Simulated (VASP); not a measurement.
# Cd5Au3 (I4/mcm) in VASP: single point with r2SCAN

Aim: the single point of Cd5Au3 with r2SCAN.

Everything below comes from runs of VASP 6.6.1. Logs are shortened: lines on timing, memory, paths and dates and some standing lists are left out, and cuts for length are marked.

## 1. The cell of the first run

It takes space group I4/mcm (No. 140, tetragonal). The conventional cell has a = 10.850 Å, b = 10.850 Å, c = 5.413 Å, α = 90.00°, β = 90.00°, γ = 90.00°. Within 3.8 Å of Au (site symmetry m2m) lie 10 Cd at 2.83 to 3.10 Å and 2 Au at 3.72 Å. Within 3.6 Å of Au (site symmetry 422) lie 2 Au at 2.71 Å and 8 Cd at 2.92 Å. Cd (site symmetry m) has 6 Au at 2.83 to 3.10 Å and 9 Cd at 3.02 to 3.65 Å within 3.7 Å. Within 3.6 Å of Cd (site symmetry -42m) lie 10 Cd at 2.71 to 3.39 Å and 4 Au at 2.90 Å.

## 2. Single point, r2SCAN

Contents of POSCAR:

```
Cd5Au3
1.0
   -5.4249050700      5.4249050700      2.7063844100
    5.4249050700     -5.4249050700      2.7063844100
    5.4249050700      5.4249050700     -2.7063844100
Au Cd
6 10
Direct
    0.6670000000      0.1670000000      0.8340000000
    0.1670000000      0.3330000000      0.5000000000
    0.3330000000      0.8330000000      0.1660000000
    0.8330000000      0.6670000000      0.5000000000
    0.2500000000      0.2500000000      0.0000000000
    0.7500000000      0.7500000000      0.0000000000
    0.2249000000      0.0783000000      0.3032000000
    0.0783000000      0.7751000000      0.8534000000
    0.7751000000      0.9217000000      0.6968000000
    0.9217000000      0.2249000000      0.1466000000
    0.2751000000      0.5783000000      0.8534000000
    0.4217000000      0.2751000000      0.6968000000
    0.7249000000      0.4217000000      0.1466000000
    0.5783000000      0.7249000000      0.3032000000
    0.7500000000      0.2500000000      0.5000000000
    0.2500000000      0.7500000000      0.5000000000
```

Contents of INCAR.step1:

```
SYSTEM = Cd5Au3
PREC = Accurate
ENCUT = 520
ISMEAR = -1
SIGMA = 0.1
LREAL = Auto
LASPH = .TRUE.
NELM = 100
NBANDS = 107
GGA = PE
ALGO = Normal
EDIFF = 1E-4
LWAVE = .TRUE.
LCHARG = .FALSE.
LUSENCCL = .FALSE.
```

Contents of INCAR.step2:

```
SYSTEM = Cd5Au3
PREC = Accurate
ENCUT = 520
EDIFF = 1E-7
ISMEAR = -1
SIGMA = 0.1
LREAL = Auto
LASPH = .TRUE.
NELM = 100
ALGO = Normal
ISIF = 2
LWAVE = .FALSE.
LCHARG = .TRUE.
METAGGA = R2SCAN
LMIXTAU = .TRUE.
LELF = .TRUE.
LVHAR = .TRUE.
NBANDS = 107
ISTART = 1
LUSENCCL = .FALSE.
```

Contents of KPOINTS:

```
Automatic mesh
0
G
  7 7 7
  0 0 0
```

Potentials or basis: VASP PAW PBE potentials, release 64 (Au, Cd).

Command:

```
$ cat potpaw_PBE.64/Au/POTCAR potpaw_PBE.64/Cd/POTCAR > POTCAR
$ cp INCAR.step1 INCAR
$ mpirun -np 1 vasp_std > vasp.out
$ cp INCAR.step2 INCAR
$ mpirun -np 1 vasp_std > vasp.out
```

OUTCAR:

```text
SYSTEM = Cd5Au3
   PREC = Accurate
   ENCUT = 520
   EDIFF = 1E-7
   ISMEAR = -1
   LREAL = Auto
   LASPH = .TRUE.
   NELM = 100
   ISIF = 2
   METAGGA = R2SCAN
   ISTART = 1

 ion  position               nearest neighbor table
   1  0.667  0.167  0.834-  10 2.83  13 2.83  15 2.90  16 2.90  12 2.91   9 2.91  11 3.10   8 3.10
                            11 3.10   8 3.10
   2  0.167  0.333  0.500-   7 2.83  12 2.83  15 2.90  16 2.90  11 2.91  10 2.91  14 3.10   9 3.10
                             9 3.10  14 3.10
   3  0.333  0.833  0.166-   8 2.83  11 2.83  15 2.90  16 2.90   7 2.91  14 2.91  10 3.10  13 3.10
                            10 3.10  13 3.10
   4  0.833  0.667  0.500-   9 2.83  14 2.83  15 2.90  16 2.90  13 2.91   8 2.91   7 3.10  12 3.10
                            12 3.10   7 3.10
   5  0.250  0.250  0.000-   6 2.71   6 2.71   8 2.92   9 2.92  10 2.92  11 2.92  12 2.92  13 2.92
                            14 2.92   7 2.92
   6  0.750  0.750  0.000-   5 2.71   5 2.71   8 2.92   9 2.92  10 2.92  11 2.92  12 2.92  13 2.92
                            14 2.92   7 2.92
   7  0.225  0.078  0.303-   2 2.83   3 2.91   5 2.92   6 2.92  12 3.02   4 3.10   4 3.10  13 3.20
                            13 3.20  16 3.39  15 3.39  14 3.52  14 3.52   8 3.65  10 3.65
   8  0.078  0.775  0.853-   3 2.83   4 2.91   5 2.92   6 2.92  11 3.02   1 3.10   1 3.10  12 3.20
                            12 3.20  15 3.39  16 3.39  13 3.52  13 3.52   7 3.65   9 3.65
   9  0.775  0.922  0.697-   4 2.83   1 2.91   5 2.92   6 2.92  14 3.02   2 3.10   2 3.10  11 3.20
                            11 3.20  16 3.39  15 3.39  12 3.52  12 3.52  10 3.65   8 3.65
  10  0.922  0.225  0.147-   1 2.83   2 2.91   5 2.92   6 2.92  13 3.02   3 3.10   3 3.10  14 3.20
                            14 3.20  16 3.39  15 3.39  11 3.52  11 3.52   9 3.65   7 3.65
  11  0.275  0.578  0.853-   3 2.83   2 2.91   5 2.92   6 2.92   8 3.02   1 3.10   1 3.10   9 3.20
                             9 3.20  15 3.39  16 3.39  10 3.52  10 3.52  14 3.65  12 3.65
  12  0.422  0.275  0.697-   2 2.83   1 2.91   5 2.92   6 2.92   7 3.02   4 3.10   4 3.10   8 3.20
                             8 3.20  16 3.39  15 3.39   9 3.52   9 3.52  13 3.65  11 3.65
  13  0.725  0.422  0.147-   1 2.83   4 2.91   5 2.92   6 2.92  10 3.02   3 3.10   3 3.10   7 3.20
                             7 3.20  16 3.39  15 3.39   8 3.52   8 3.52  12 3.65  14 3.65
  14  0.578  0.725  0.303-   4 2.83   3 2.91   5 2.92   6 2.92   9 3.02   2 3.10   2 3.10  10 3.20
                            10 3.20  16 3.39  15 3.39   7 3.52   7 3.52  11 3.65  13 3.65
  15  0.750  0.250  0.500-  16 2.71  16 2.71   3 2.90   4 2.90   1 2.90   2 2.90  10 3.39  13 3.39
                            11 3.39   8 3.39  12 3.39  14 3.39   7 3.39   9 3.39
  16  0.250  0.750  0.500-  15 2.71  15 2.71   3 2.90   4 2.90   1 2.90   2 2.90   8 3.39  10 3.39
                            13 3.39  11 3.39   7 3.39   9 3.39  12 3.39  14 3.39

  LATTYP: Found a body centered tetragonal cell.
 ALAT       =    10.8498101400
 C/A-ratio  =     0.4988814320

  Lattice vectors:

 A1 = (  -5.4249050700,   5.4249050700,   2.7063844100)
 A2 = (   5.4249050700,  -5.4249050700,   2.7063844100)
 A3 = (   5.4249050700,   5.4249050700,  -2.7063844100)

Analysis of symmetry for initial positions (statically):
=====================================================================
 Subroutine PRICEL returns:
 Original cell was already a primitive cell.

 Routine SETGRP: Setting up the symmetry group for a
 body centered tetragonal supercell.

 Subroutine GETGRP returns: Found 16 space group operations
 (whereof  8 operations were pure point group operations)
 out of a pool of 16 trial point group operations.

The static configuration has the point symmetry C_4h.
 The point group associated with its full space group is D_4h.

Analysis of symmetry for dynamics (positions and initial velocities):
=====================================================================
 Subroutine PRICEL returns:
 Original cell was already a primitive cell.

 Routine SETGRP: Setting up the symmetry group for a
 body centered tetragonal supercell.

 Subroutine GETGRP returns: Found 16 space group operations
 (whereof  8 operations were pure point group operations)
 out of a pool of 16 trial point group operations.

The dynamic configuration has the point symmetry C_4h.
 The point group associated with its full space group is D_4h.

 Subroutine INISYM returns: Found 16 space group operations
 (whereof  8 operations are pure point group operations),
 and found     1 'primitive' translations

----------------------------------------------------------------------------------------

                                     Primitive cell

[... 59 lines left out ...]
     0.013166787  0.000000000  0.026392619     0.000000000  0.142857143  0.000000000
     0.013166787  0.013166787  0.000000000     0.000000000  0.000000000  0.142857143

  Length of vectors
     0.029494654  0.029494654  0.018620649

  Shift w.r.t. Gamma in fractional coordinates (k-lattice)
     0.000000000  0.000000000  0.000000000

 Subroutine IBZKPT returns following result:
 ===========================================

 Found     40 irreducible k-points:

 Following reciprocal coordinates:
            Coordinates               Weight
  0.000000  0.000000  0.000000      1.000000
  0.142857  0.000000  0.000000      8.000000
  0.285714  0.000000  0.000000      8.000000
  0.428571  0.000000  0.000000      8.000000
  0.142857  0.142857  0.000000      8.000000
  0.285714  0.142857  0.000000     16.000000
[... 16 lines left out ...]
 -0.142857  0.285714  0.142857      8.000000
 -0.428571  0.428571  0.142857      8.000000
 [... further k-points ...]
   k-points           NKPTS =     40   k-points in BZ     NKDIM =     40   number of bands    NBANDS=    107
   number of dos      NEDOS =    301   number of ions     NIONS =     16
   total plane-waves  NPLWV = 262144
   dimension x,y,z NGX =    64 NGY =   64 NGZ =   64
   dimension x,y,z NGXF=   128 NGYF=  128 NGZF=  128
   ions per type =               6  10
   NGX,Y,Z   is equivalent  to a cutoff of  13.08, 13.08, 13.08 a.u.
   NGXF,Y,Z  is equivalent  to a cutoff of  26.16, 26.16, 26.16 a.u.
 SYSTEM =  Cd5Au3
   PREC   = accura    normal or accurate (medium, high low for compatibility)
   ISTART =      1    job   : 0-new  1-cont  2-samecut
   ICHARG =      0    charge: 1-file 2-atom 10-const
   ISPIN  =      1    spin polarized calculation?
   LNONCOLLINEAR =      F non collinear calculations
   LSORBIT =      F    spin-orbit coupling
   LASPH  =      T    aspherical Exc in radial PAW
   ENCUT  =  520.0 eV  38.22 Ry    6.18 a.u.  15.13 15.13 15.13*2*pi/ulx,y,z
   NELM   =    100;   NELMIN=  2; NELMDL=  0     # of ELM steps
   EDIFF  = 0.1E-06   stopping-criterion for ELM
   LREAL  =      T    real-space projection
   EDIFFG = 0.1E-05   stopping-criterion for IOM
   NSW    =      0    number of steps for IOM
   IBRION =     -1    ionic relax: 0-MD 1-quasi-New 2-CG
   NFREE  =      0    steps in history (QN), initial steepest desc. (CG)
   ISIF   =      2    stress and relaxation
   ISYM   =      2    0-nonsym 1-usesym 2-fastsym
   POTIM  = 0.5000    time-step for ionic-motion
   TEBEG  =    0.0;   TEEND  =   0.0 temperature during run
   PSTRESS=    0.0 pullay stress
   NELECT =     186.0000    total number of electrons
   NUPDOWN=      -1.0000    fix difference up-down
   EMIN   =  10.00;   EMAX   =-10.00  energy-range for DOS
   EFERMI =   0.00;   METHOD = LEGACY
   ISMEAR =    -1;   SIGMA  =   0.10  broadening in eV -4-tet -1-fermi 0-gaus
   EFERMI_NEDOS =   21; number of points for ismear=-14 and -15
   IALGO  =     38    algorithm
   IMIX   =      4    mixing-type and parameters
     AMIX     =   0.40;   BMIX     =  1.00
     AMIX_MAG =   1.60;   BMIX_MAG =  1.00
  volume/ion in A,a.u.               =      19.91       134.37
  Fermi-wavevector in a.u.,A,eV,Ry     =   1.368258  2.585632 25.471862  1.872129
  Thomas-Fermi vector in A             =   2.494238
   LORBIT       =      0    0 simple, 1 ext, 2 COOP (PROOUT), +10 PAW based schemes
   METAGGA = R2SCAN    functional components
   LHFCALC =     F    Hartree Fock is set to
   AEXX    =    0.0000 exact exchange contribution
   IVDW    =     0    specifies the selected vdW correction
   LEPSILON=     F    determine dielectric tensor
   LRPA    =     F    only Hartree local field effects (RPA)
 non-spin polarized calculation
  energy-cutoff  :      520.00
  volume of cell :      318.59
 maximum number of plane-waves:      8603
 NGX is ok and might be reduce to    64
   NGX = 31   NGY = 31   NGZ = 31

 number of electron     186.0000004 magnetization

 Free energy of the ion-electron system (eV)
  ---------------------------------------------------
  ext. energy  EPLUGINS =         0.00000000
  ---------------------------------------------------
  free energy    TOTEN  =      -507.80738961 eV

  energy without entropy =     -507.69229570  energy(sigma->0) =     -507.74984266

 E-fermi :   5.0156     XC(G=0): -12.3667

 val. band max:        5.0155201128   @ k =   0.4286   0.2857   0.0000
 cond. band min:       5.0264929542   @ k =  -0.4286   0.4286   0.4286
 fundamental gap:      0.0109728413
 Fermi energy:         5.0156039671

 k-point     1 :       0.0000    0.0000    0.0000
  band No.  band energies     occupation
      1      -5.7012      2.00000
      2      -5.2287      2.00000
      3      -5.2287      2.00000
      4      -5.0163      2.00000
      5      -4.8226      2.00000
      6      -4.7869      2.00000
[... 2581 lines left out ...]
    104       7.9983      0.00000
    105       8.2677      0.00000

 [... further k-points ...]

 [bands above 105 left out]

------------------------ aborting loop because EDIFF is reached ----------------------------------------

  FORCE on cell =-STRESS in cart. coord.  units (eV):
  Direction    XX          YY          ZZ          XY          YZ          ZX
  --------------------------------------------------------------------------------------
  -------------------------------------------------------------------------------------
  Total       -0.8805502     -0.8805502      1.0166515      0.0000000     -0.0000000      0.0000000
  in kB       -4.4282379     -4.4282379      5.1126836      0.0000000     -0.0000000      0.0000000
  external PRESSURE =      -1.2479308 kB  Pullay stress =       0.0000000 kB

 VOLUME and BASIS-vectors are now :
 -----------------------------------------------------------------------------
  energy-cutoff  :      520.00
  volume of cell :      318.59
      direct lattice vectors                 reciprocal lattice vectors
    -5.424905070  5.424905070  2.706384410     0.000000000  0.092167511  0.184748330
     5.424905070 -5.424905070  2.706384410     0.092167511  0.000000000  0.184748330
     5.424905070  5.424905070 -2.706384410     0.092167511  0.092167511  0.000000000

 POSITION                                       TOTAL-FORCE (eV/Angst)
 -----------------------------------------------------------------------------------
      1.81192      7.23682      0.00000        -0.095059     -0.095059      0.000000
      3.61299      1.81192      0.00000         0.095059     -0.095059      0.000000
      3.61299     -1.81192      2.70638         0.095059      0.095059     -0.000000
      1.81192      3.61299      2.70638        -0.095059      0.095059      0.000000
      0.00000      0.00000      1.35319         0.000000     -0.000000      0.000000
      0.00000      0.00000      4.05958         0.000000     -0.000000      0.000000
[... 8 lines left out ...]
      0.00000      5.42491      1.35319         0.000000     -0.000000      0.000000
      5.42491      0.00000      1.35319         0.000000     -0.000000     -0.000000
 -----------------------------------------------------------------------------------
    total drift:                               -0.000000      0.000000     -0.000000

  FREE ENERGIE OF THE ION-ELECTRON SYSTEM (eV)
  ---------------------------------------------------
  free  energy   TOTEN  =      -507.8073896120 eV

  energy  without entropy=     -507.6922957022  energy(sigma->0) =     -507.74984266
```

Wall time 10 min (1 × NVIDIA H100 80GB with 1 thread of AMD EPYC 7R13 (Zen 3), shared host); peak memory 2.2 GiB.

Results:

- Free energy: -507.8074 eV
- Pressure: -0.1 GPa
- Largest force: 0.134 eV/Å
- Band gap on the k mesh: zero (bands 93 and 94 overlap by 1.44 eV)

Forces in eV/Å, atoms in the order of the input:
```
Au  -0.095 -0.095  0.000
Au   0.095 -0.095  0.000
Au   0.095  0.095  0.000
Au  -0.095  0.095  0.000
Au   0.000  0.000  0.000
Au   0.000  0.000  0.000
Cd   0.015  0.034  0.000
Cd  -0.034  0.015  0.000
Cd  -0.015 -0.034  0.000
Cd   0.034 -0.015  0.000
Cd   0.015 -0.034  0.000
Cd  -0.034 -0.015  0.000
Cd  -0.015  0.034  0.000
Cd   0.034  0.015  0.000
Cd   0.000  0.000  0.000
Cd   0.000  0.000  0.000
```

Stress tensor (GPa, compression positive):
```
-0.44  0.00  0.00
 0.00 -0.44  0.00
 0.00  0.00  0.51
```

Levels at points of the mesh, in eV from the Fermi level:
```
           k point  band 90  band 91  band 92  band 93  band 94  band 95  band 96  band 97
(0.00, 0.00, 0.00)    -1.45    -1.35    -0.87    -0.87    -0.01    -0.01     0.27     1.20
```

Caveat: the PAW data sets were made with another functional, which shifts forces and pressure a little; spin-orbit coupling is left out, which moves the levels of the heavy elements.
